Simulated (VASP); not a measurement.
# TiPd3 (Pm-3m) in VASP: a series of runs

The runs below take TiPd3 through single point, relaxation of cell and atoms, with PBE.

All numbers are computed with VASP 6.6.1; they aren't measurements. Logs are shortened: lines on timing, memory, paths and dates and some standing lists are left out, and cuts for length are marked.

## 1. The crystal as given

The structure is cubic, space group Pm-3m (No. 221). Conventional cell: a = 3.898 Å, b = 3.898 Å, c = 3.898 Å, α = 90.00°, β = 90.00°, γ = 90.00°. Around Ti (site symmetry m-3m) lie 12 Pd at 2.76 Å. Around Pd (site symmetry 4/mmm) lie 4 Ti at 2.76 Å and 8 Pd at 2.76 Å.

The cell comes from a database or a generator and needn't be the stable form of this composition.

## 2. Single point, PBE

Input file INCAR:

```
PREC = Accurate
ENCUT = 520
EDIFF = 1E-6
ISMEAR = 0
SIGMA = 0.1
LREAL = F
LASPH = T
NELM = 100
ALGO = Normal
ISIF = 2
LWAVE = F
LCHARG = F
GGA = PE
NBANDS = 29
```

Input file KPOINTS:

```
Automatic mesh
0
Gamma
  4 4 4
```

Input file POSCAR:

```
TiPd3
1.0
    3.8976635900      0.0000000000      0.0000000000
    0.0000000000      3.8976635900      0.0000000000
    0.0000000000      0.0000000000      3.8976635900
Ti Pd
1 3
Direct
    0.0000000000      0.0000000000      0.0000000000
    0.0000000000      0.5000000000      0.5000000000
    0.5000000000      0.0000000000      0.5000000000
    0.5000000000      0.5000000000      0.0000000000
```

Potentials or basis: VASP PAW PBE potentials, release 64 (Ti_sv, Pd).

Command:

```console
cat potpaw_PBE.64/Ti_sv/POTCAR potpaw_PBE.64/Pd/POTCAR > POTCAR
mpirun -np 1 vasp_std > vasp.out
```

OUTCAR:

```text
PREC = Accurate
   ENCUT = 520
   EDIFF = 1E-6
   ISMEAR = 0
   LREAL = F
   LASPH = T
   NELM = 100
   ISIF = 2
   GGA = PE

 ion  position               nearest neighbor table
   1  0.000  0.000  0.000-   2 2.76   3 2.76   4 2.76   2 2.76   3 2.76   2 2.76   4 2.76   2 2.76
                             3 2.76   4 2.76   3 2.76   4 2.76
   2  0.000  0.500  0.500-   1 2.76   3 2.76   4 2.76   1 2.76   4 2.76   1 2.76   3 2.76   1 2.76
                             3 2.76   4 2.76   4 2.76   3 2.76
   3  0.500  0.000  0.500-   1 2.76   2 2.76   4 2.76   1 2.76   4 2.76   2 2.76   4 2.76   4 2.76
                             1 2.76   2 2.76   1 2.76   2 2.76
   4  0.500  0.500  0.000-   1 2.76   2 2.76   3 2.76   2 2.76   3 2.76   1 2.76   3 2.76   3 2.76
                             1 2.76   2 2.76   2 2.76   1 2.76

  LATTYP: Found a simple cubic cell.
 ALAT       =     3.8976635900

  Lattice vectors:

 A1 = (   3.8976635900,   0.0000000000,   0.0000000000)
 A2 = (   0.0000000000,   3.8976635900,   0.0000000000)
 A3 = (   0.0000000000,   0.0000000000,   3.8976635900)

Analysis of symmetry for initial positions (statically):
=====================================================================
 Subroutine PRICEL returns:
 Original cell was already a primitive cell.

 Routine SETGRP: Setting up the symmetry group for a
 simple cubic supercell.

 Subroutine GETGRP returns: Found 48 space group operations
 (whereof 48 operations were pure point group operations)
 out of a pool of 48 trial point group operations.

The static configuration has the point symmetry O_h .

Analysis of symmetry for dynamics (positions and initial velocities):
=====================================================================
 Subroutine PRICEL returns:
 Original cell was already a primitive cell.

 Routine SETGRP: Setting up the symmetry group for a
 simple cubic supercell.

 Subroutine GETGRP returns: Found 48 space group operations
 (whereof 48 operations were pure point group operations)
 out of a pool of 48 trial point group operations.

The dynamic configuration has the point symmetry O_h .

 Subroutine INISYM returns: Found 48 space group operations
 (whereof 48 operations are pure point group operations),
 and found     1 'primitive' translations

----------------------------------------------------------------------------------------

                                     Primitive cell

  volume of cell :      59.2125

  direct lattice vectors                    reciprocal lattice vectors
     3.897663590  0.000000000  0.000000000     0.256563959  0.000000000  0.000000000
     0.000000000  3.897663590  0.000000000     0.000000000  0.256563959  0.000000000
     0.000000000  0.000000000  3.897663590     0.000000000  0.000000000  0.256563959

  length of vectors
     3.897663590  3.897663590  3.897663590     0.256563959  0.256563959  0.256563959

  position of ions in fractional coordinates (direct lattice)
     0.000000000  0.000000000  0.000000000
     0.000000000  0.500000000  0.500000000
     0.500000000  0.000000000  0.500000000
     0.500000000  0.500000000  0.000000000

  ion indices of the primitive-cell ions
   primitive index   ion index
                 1           1
                 2           2
                 3           3
                 4           4

----------------------------------------------------------------------------------------

 KPOINTS: Automatic mesh

Automatic generation of k-mesh.
 Grid dimensions read from file:
 generate k-points for:    4    4    4

 Generating k-lattice:

  Cartesian coordinates                     Fractional coordinates (reciprocal lattice)
     0.064140990  0.000000000  0.000000000     0.250000000  0.000000000  0.000000000
     0.000000000  0.064140990  0.000000000     0.000000000  0.250000000  0.000000000
     0.000000000  0.000000000  0.064140990     0.000000000  0.000000000  0.250000000

  Length of vectors
     0.064140990  0.064140990  0.064140990

  Shift w.r.t. Gamma in fractional coordinates (k-lattice)
     0.000000000  0.000000000  0.000000000

 Subroutine IBZKPT returns following result:
 ===========================================

 Found     10 irreducible k-points:

 Following reciprocal coordinates:
            Coordinates               Weight
  0.000000  0.000000  0.000000      1.000000
  0.250000  0.000000  0.000000      6.000000
  0.500000  0.000000  0.000000      3.000000
  0.250000  0.250000  0.000000     12.000000
  0.500000  0.250000  0.000000     12.000000
  0.500000  0.500000  0.000000      3.000000
  0.250000  0.250000  0.250000      8.000000
  0.500000  0.250000  0.250000     12.000000
  0.500000  0.500000  0.250000      6.000000
  0.500000  0.500000  0.500000      1.000000
   k-points           NKPTS =     10   k-points in BZ     NKDIM =     10   number of bands    NBANDS=     29
   number of dos      NEDOS =    301   number of ions     NIONS =      4
   total plane-waves  NPLWV =  27000
   dimension x,y,z NGX =    30 NGY =   30 NGZ =   30
   dimension x,y,z NGXF=    60 NGYF=   60 NGZF=   60
   ions per type =               1   3
   NGX,Y,Z   is equivalent  to a cutoff of  12.80, 12.80, 12.80 a.u.
   NGXF,Y,Z  is equivalent  to a cutoff of  25.59, 25.59, 25.59 a.u.
 SYSTEM =  unknown system
   PREC   = accura    normal or accurate (medium, high low for compatibility)
   ISTART =      0    job   : 0-new  1-cont  2-samecut
   ICHARG =      2    charge: 1-file 2-atom 10-const
   ISPIN  =      1    spin polarized calculation?
   LNONCOLLINEAR =      F non collinear calculations
   LSORBIT =      F    spin-orbit coupling
   LASPH  =      T    aspherical Exc in radial PAW
   ENCUT  =  520.0 eV  38.22 Ry    6.18 a.u.   7.25  7.25  7.25*2*pi/ulx,y,z
   NELM   =    100;   NELMIN=  2; NELMDL= -5     # of ELM steps
   EDIFF  = 0.1E-05   stopping-criterion for ELM
   LREAL  =      F    real-space projection
   EDIFFG = 0.1E-04   stopping-criterion for IOM
   NSW    =      0    number of steps for IOM
   IBRION =     -1    ionic relax: 0-MD 1-quasi-New 2-CG
   NFREE  =      0    steps in history (QN), initial steepest desc. (CG)
   ISIF   =      2    stress and relaxation
   ISYM   =      2    0-nonsym 1-usesym 2-fastsym
   POTIM  = 0.5000    time-step for ionic-motion
   TEBEG  =    0.0;   TEEND  =   0.0 temperature during run
   PSTRESS=    0.0 pullay stress
   NELECT =      42.0000    total number of electrons
   NUPDOWN=      -1.0000    fix difference up-down
   EMIN   =  10.00;   EMAX   =-10.00  energy-range for DOS
   EFERMI =   0.00;   METHOD = LEGACY
   ISMEAR =     0;   SIGMA  =   0.10  broadening in eV -4-tet -1-fermi 0-gaus
   EFERMI_NEDOS =   21; number of points for ismear=-14 and -15
   IALGO  =     38    algorithm
   IMIX   =      4    mixing-type and parameters
     AMIX     =   0.40;   BMIX     =  1.00
     AMIX_MAG =   1.60;   BMIX_MAG =  1.00
  volume/ion in A,a.u.               =      14.80        99.90
  Fermi-wavevector in a.u.,A,eV,Ry     =   1.460002  2.759005 29.002275  2.131607
  Thomas-Fermi vector in A             =   2.576503
   LORBIT       =      0    0 simple, 1 ext, 2 COOP (PROOUT), +10 PAW based schemes
   GGA     = PE    functional components
   LHFCALC =     F    Hartree Fock is set to
   AEXX    =    0.0000 exact exchange contribution
   IVDW    =     0    specifies the selected vdW correction
   LEPSILON=     F    determine dielectric tensor
   LRPA    =     F    only Hartree local field effects (RPA)
 non-spin polarized calculation
 Gauss-broadening in eV      SIGMA  =   0.10
  energy-cutoff  :      520.00
  volume of cell :       59.21
 maximum number of plane-waves:      1628
 NGX is ok and might be reduce to    30
   NGX = 15   NGY = 15   NGZ = 15

 number of electron      42.0000022 magnetization

 Free energy of the ion-electron system (eV)
  ---------------------------------------------------
  ext. energy  EPLUGINS =         0.00000000
  ---------------------------------------------------
  free energy    TOTEN  =       -26.01683194 eV

  energy without entropy =      -26.01090828  energy(sigma->0) =      -26.01387011

 E-fermi :  10.6264     XC(G=0): -12.9579

 val. band max:       10.6245678546   @ k =   0.5000   0.0000   0.0000
 cond. band min:      10.7974841518   @ k =   0.5000   0.5000   0.5000
 fundamental gap:      0.1729162972
 Fermi energy:        10.6264218886

 k-point     1 :       0.0000    0.0000    0.0000
  band No.  band energies     occupation
      1     -47.4604      2.00000
      2     -23.6645      2.00000
      3     -23.6645      2.00000
      4     -23.6645      2.00000
      5       2.8621      2.00000
      6       4.6159      2.00000
[... 21 lines left out ...]
     28      13.2244      0.00000
     29      20.5515      0.00000

 k-point     2 :       0.2500    0.0000    0.0000
  band No.  band energies     occupation
      1     -47.4596      2.00000
      2     -23.6761      2.00000
      3     -23.6660      2.00000
      4     -23.6660      2.00000
      5       3.5920      2.00000
      6       5.0135      2.00000
[... 21 lines left out ...]
     28      15.6463      0.00000
     29      20.3152      0.00000

 k-point     3 :       0.5000    0.0000    0.0000
  band No.  band energies     occupation
      1     -47.4589      2.00000
      2     -23.6876      2.00000
      3     -23.6675      2.00000
      4     -23.6675      2.00000
      5       4.8727      2.00000
      6       5.2842      2.00000
[... 21 lines left out ...]
     28      18.8699      0.00000
     29      18.9023      0.00000

 k-point     4 :       0.2500    0.2500    0.0000
  band No.  band energies     occupation
      1     -47.4591      2.00000
      2     -23.6775      2.00000
      3     -23.6735      2.00000
      4     -23.6674      2.00000
      5       4.2321      2.00000
      6       5.3498      2.00000
[... 21 lines left out ...]
     28      17.2036      0.00000
     29      18.1468      0.00000

 k-point     5 :       0.5000    0.2500    0.0000
  band No.  band energies     occupation
      1     -47.4586      2.00000
      2     -23.6850      2.00000
      3     -23.6749      2.00000
      4     -23.6688      2.00000
      5       5.4299      2.00000
      6       5.6854      2.00000
[... 21 lines left out ...]
     28      15.6648      0.00000
     29      20.0542      0.00000

 k-point     6 :       0.5000    0.5000    0.0000
  band No.  band energies     occupation
      1     -47.4583      2.00000
      2     -23.6824      2.00000
      3     -23.6824      2.00000
      4     -23.6701      2.00000
      5       5.9744      2.00000
      6       5.9744      2.00000
[... 21 lines left out ...]
     28      13.8405      0.00000
     29      22.2853      0.00000

 k-point     7 :       0.2500    0.2500    0.2500
  band No.  band energies     occupation
      1     -47.4588      2.00000
      2     -23.6788      2.00000
      3     -23.6729      2.00000
      4     -23.6729      2.00000
      5       4.5843      2.00000
      6       5.3640      2.00000
[... 21 lines left out ...]
     28      14.4823      0.00000
     29      19.0886      0.00000

 k-point     8 :       0.5000    0.2500    0.2500
  band No.  band energies     occupation
      1     -47.4584      2.00000
      2     -23.6823      2.00000
      3     -23.6761      2.00000
      4     -23.6722      2.00000
      5       5.1938      2.00000
      6       5.3168      2.00000
[... 21 lines left out ...]
     28      15.0900      0.00000
     29      17.4523      0.00000

 k-point     9 :       0.5000    0.5000    0.2500
  band No.  band energies     occupation
      1     -47.4583      2.00000
      2     -23.6796      2.00000
      3     -23.6796      2.00000
      4     -23.6735      2.00000
      5       5.1117      2.00000
      6       5.3091      2.00000
[... 21 lines left out ...]
     28      13.3054      0.00000
     29      18.8170      0.00000

 k-point    10 :       0.5000    0.5000    0.5000
  band No.  band energies     occupation
      1     -47.4583      2.00000
      2     -23.6769      2.00000
      3     -23.6769      2.00000
      4     -23.6769      2.00000
      5       4.6953      2.00000
      6       4.9288      2.00000
[... 21 lines left out ...]
     28      12.0679      0.00000
     29      17.4853      0.00000

------------------------ aborting loop because EDIFF is reached ----------------------------------------

  FORCE on cell =-STRESS in cart. coord.  units (eV):
  Direction    XX          YY          ZZ          XY          YZ          ZX
  --------------------------------------------------------------------------------------
  -------------------------------------------------------------------------------------
  Total        1.4925996      1.4925996      1.4925996      0.0000000     -0.0000000     -0.0000000
  in kB       40.3869317     40.3869317     40.3869317      0.0000000     -0.0000000     -0.0000000
  external PRESSURE =      40.3869317 kB  Pullay stress =       0.0000000 kB

 VOLUME and BASIS-vectors are now :
 -----------------------------------------------------------------------------
  energy-cutoff  :      520.00
  volume of cell :       59.21
      direct lattice vectors                 reciprocal lattice vectors
     3.897663590  0.000000000  0.000000000     0.256563959  0.000000000  0.000000000
     0.000000000  3.897663590  0.000000000     0.000000000  0.256563959  0.000000000
     0.000000000  0.000000000  3.897663590     0.000000000  0.000000000  0.256563959

 POSITION                                       TOTAL-FORCE (eV/Angst)
 -----------------------------------------------------------------------------------
      0.00000      0.00000      0.00000         0.000000      0.000000      0.000000
      0.00000      1.94883      1.94883         0.000000      0.000000      0.000000
      1.94883      0.00000      1.94883         0.000000      0.000000      0.000000
      1.94883      1.94883      0.00000         0.000000      0.000000      0.000000
 -----------------------------------------------------------------------------------
    total drift:                                0.000000      0.000000     -0.000000

  FREE ENERGIE OF THE ION-ELECTRON SYSTEM (eV)
  ---------------------------------------------------
  free  energy   TOTEN  =       -26.0168319368 eV

  energy  without entropy=      -26.0109082823  energy(sigma->0) =      -26.01387011
```

Run time: 21 s. Hardware: 1 thread of Intel Xeon Platinum 8488C (Sapphire Rapids), shared host; peak memory 0.16 GiB.

Results:

```
Free energy            : -26.0168 eV
Pressure               : 4.0 GPa
Band gap on the k mesh : none (metal or under the smearing width)
```

Levels at points of the mesh, in eV from the Fermi level:
```csv
k point,band 18,band 19,band 20,band 21,band 22,band 23,band 24,band 25
"(0.00, 0.00, 0.00)",-0.47,-0.47,-0.47,1.23,1.23,1.83,1.83,1.83
"(0.50, 0.00, 0.00)",-2.29,-2.24,-1.46,-0.47,0.00,0.00,0.66,0.71
"(0.50, 0.50, 0.00)",-2.67,-2.23,-2.04,-1.96,0.34,0.34,0.60,1.54
"(0.50, 0.50, 0.50)",-0.85,-0.85,0.17,0.17,0.17,0.34,1.04,1.04
```

Caveat: the k mesh is coarse (spacing up to 0.40 Å⁻¹), so the values aren't converged.

## 3. Single point, PBE

This run uses another cell than the first one, of 15.15 Å³/atom, 1.024 times its volume.

Input file INCAR:

```
SYSTEM = TiPd3
PREC = Accurate ; ENCUT = 520
EDIFF = 1E-6 ; ISMEAR = 0
SIGMA = 0.1 ; LREAL = .False.
LASPH = .True. ; NELM = 100
ALGO = Normal ; ISIF = 2
LWAVE = .False. ; LCHARG = .False.
GGA = PE ; NBANDS = 29
```

Input file KPOINTS:

```
Automatic mesh
0
Gamma
  4 4 4
  0 0 0
```

Input file POSCAR:

```
TiPd3
1.0
    3.9280214339      0.0000000000      0.0000000000
    0.0000000000      3.9280214339      0.0000000000
    0.0000000000      0.0000000000      3.9280214339
Ti Pd
1 3
Direct
    0.0000000000      0.0000000000      0.0000000000
    0.0000000000      0.5000000000      0.5000000000
    0.5000000000      0.0000000000      0.5000000000
    0.5000000000      0.5000000000      0.0000000000
```

Potentials or basis: VASP PAW PBE potentials, release 64 (Ti_sv, Pd).

Command:

```console
cat potpaw_PBE.64/Ti_sv/POTCAR potpaw_PBE.64/Pd/POTCAR > POTCAR
mpirun -np 1 vasp_std > vasp.out
```

Wall time 20 s (1 thread of Intel Xeon Platinum 8488C (Sapphire Rapids), shared host); peak memory 0.16 GiB.

It converged, with:

* Free energy: -26.0333 eV
* Pressure: -0.3 GPa
* Band gap on the k mesh: none (metal or under the smearing width)

Levels at points of the mesh, in eV from the Fermi level:
```csv
k point,band 19,band 20,band 21,band 22,band 23,band 24
"(0.00, 0.00, 0.00)",-0.48,-0.48,1.18,1.18,1.76,1.76
"(0.50, 0.00, 0.00)",-2.19,-1.43,-0.48,0.00,0.00,0.63
"(0.50, 0.50, 0.00)",-2.18,-1.99,-1.89,0.32,0.32,0.58
"(0.50, 0.50, 0.50)",-0.84,0.19,0.19,0.19,0.39,0.99
```

Caveat: the k mesh is coarse (spacing up to 0.40 Å⁻¹), so the values aren't converged.

(Continued in part 2 of 2.)
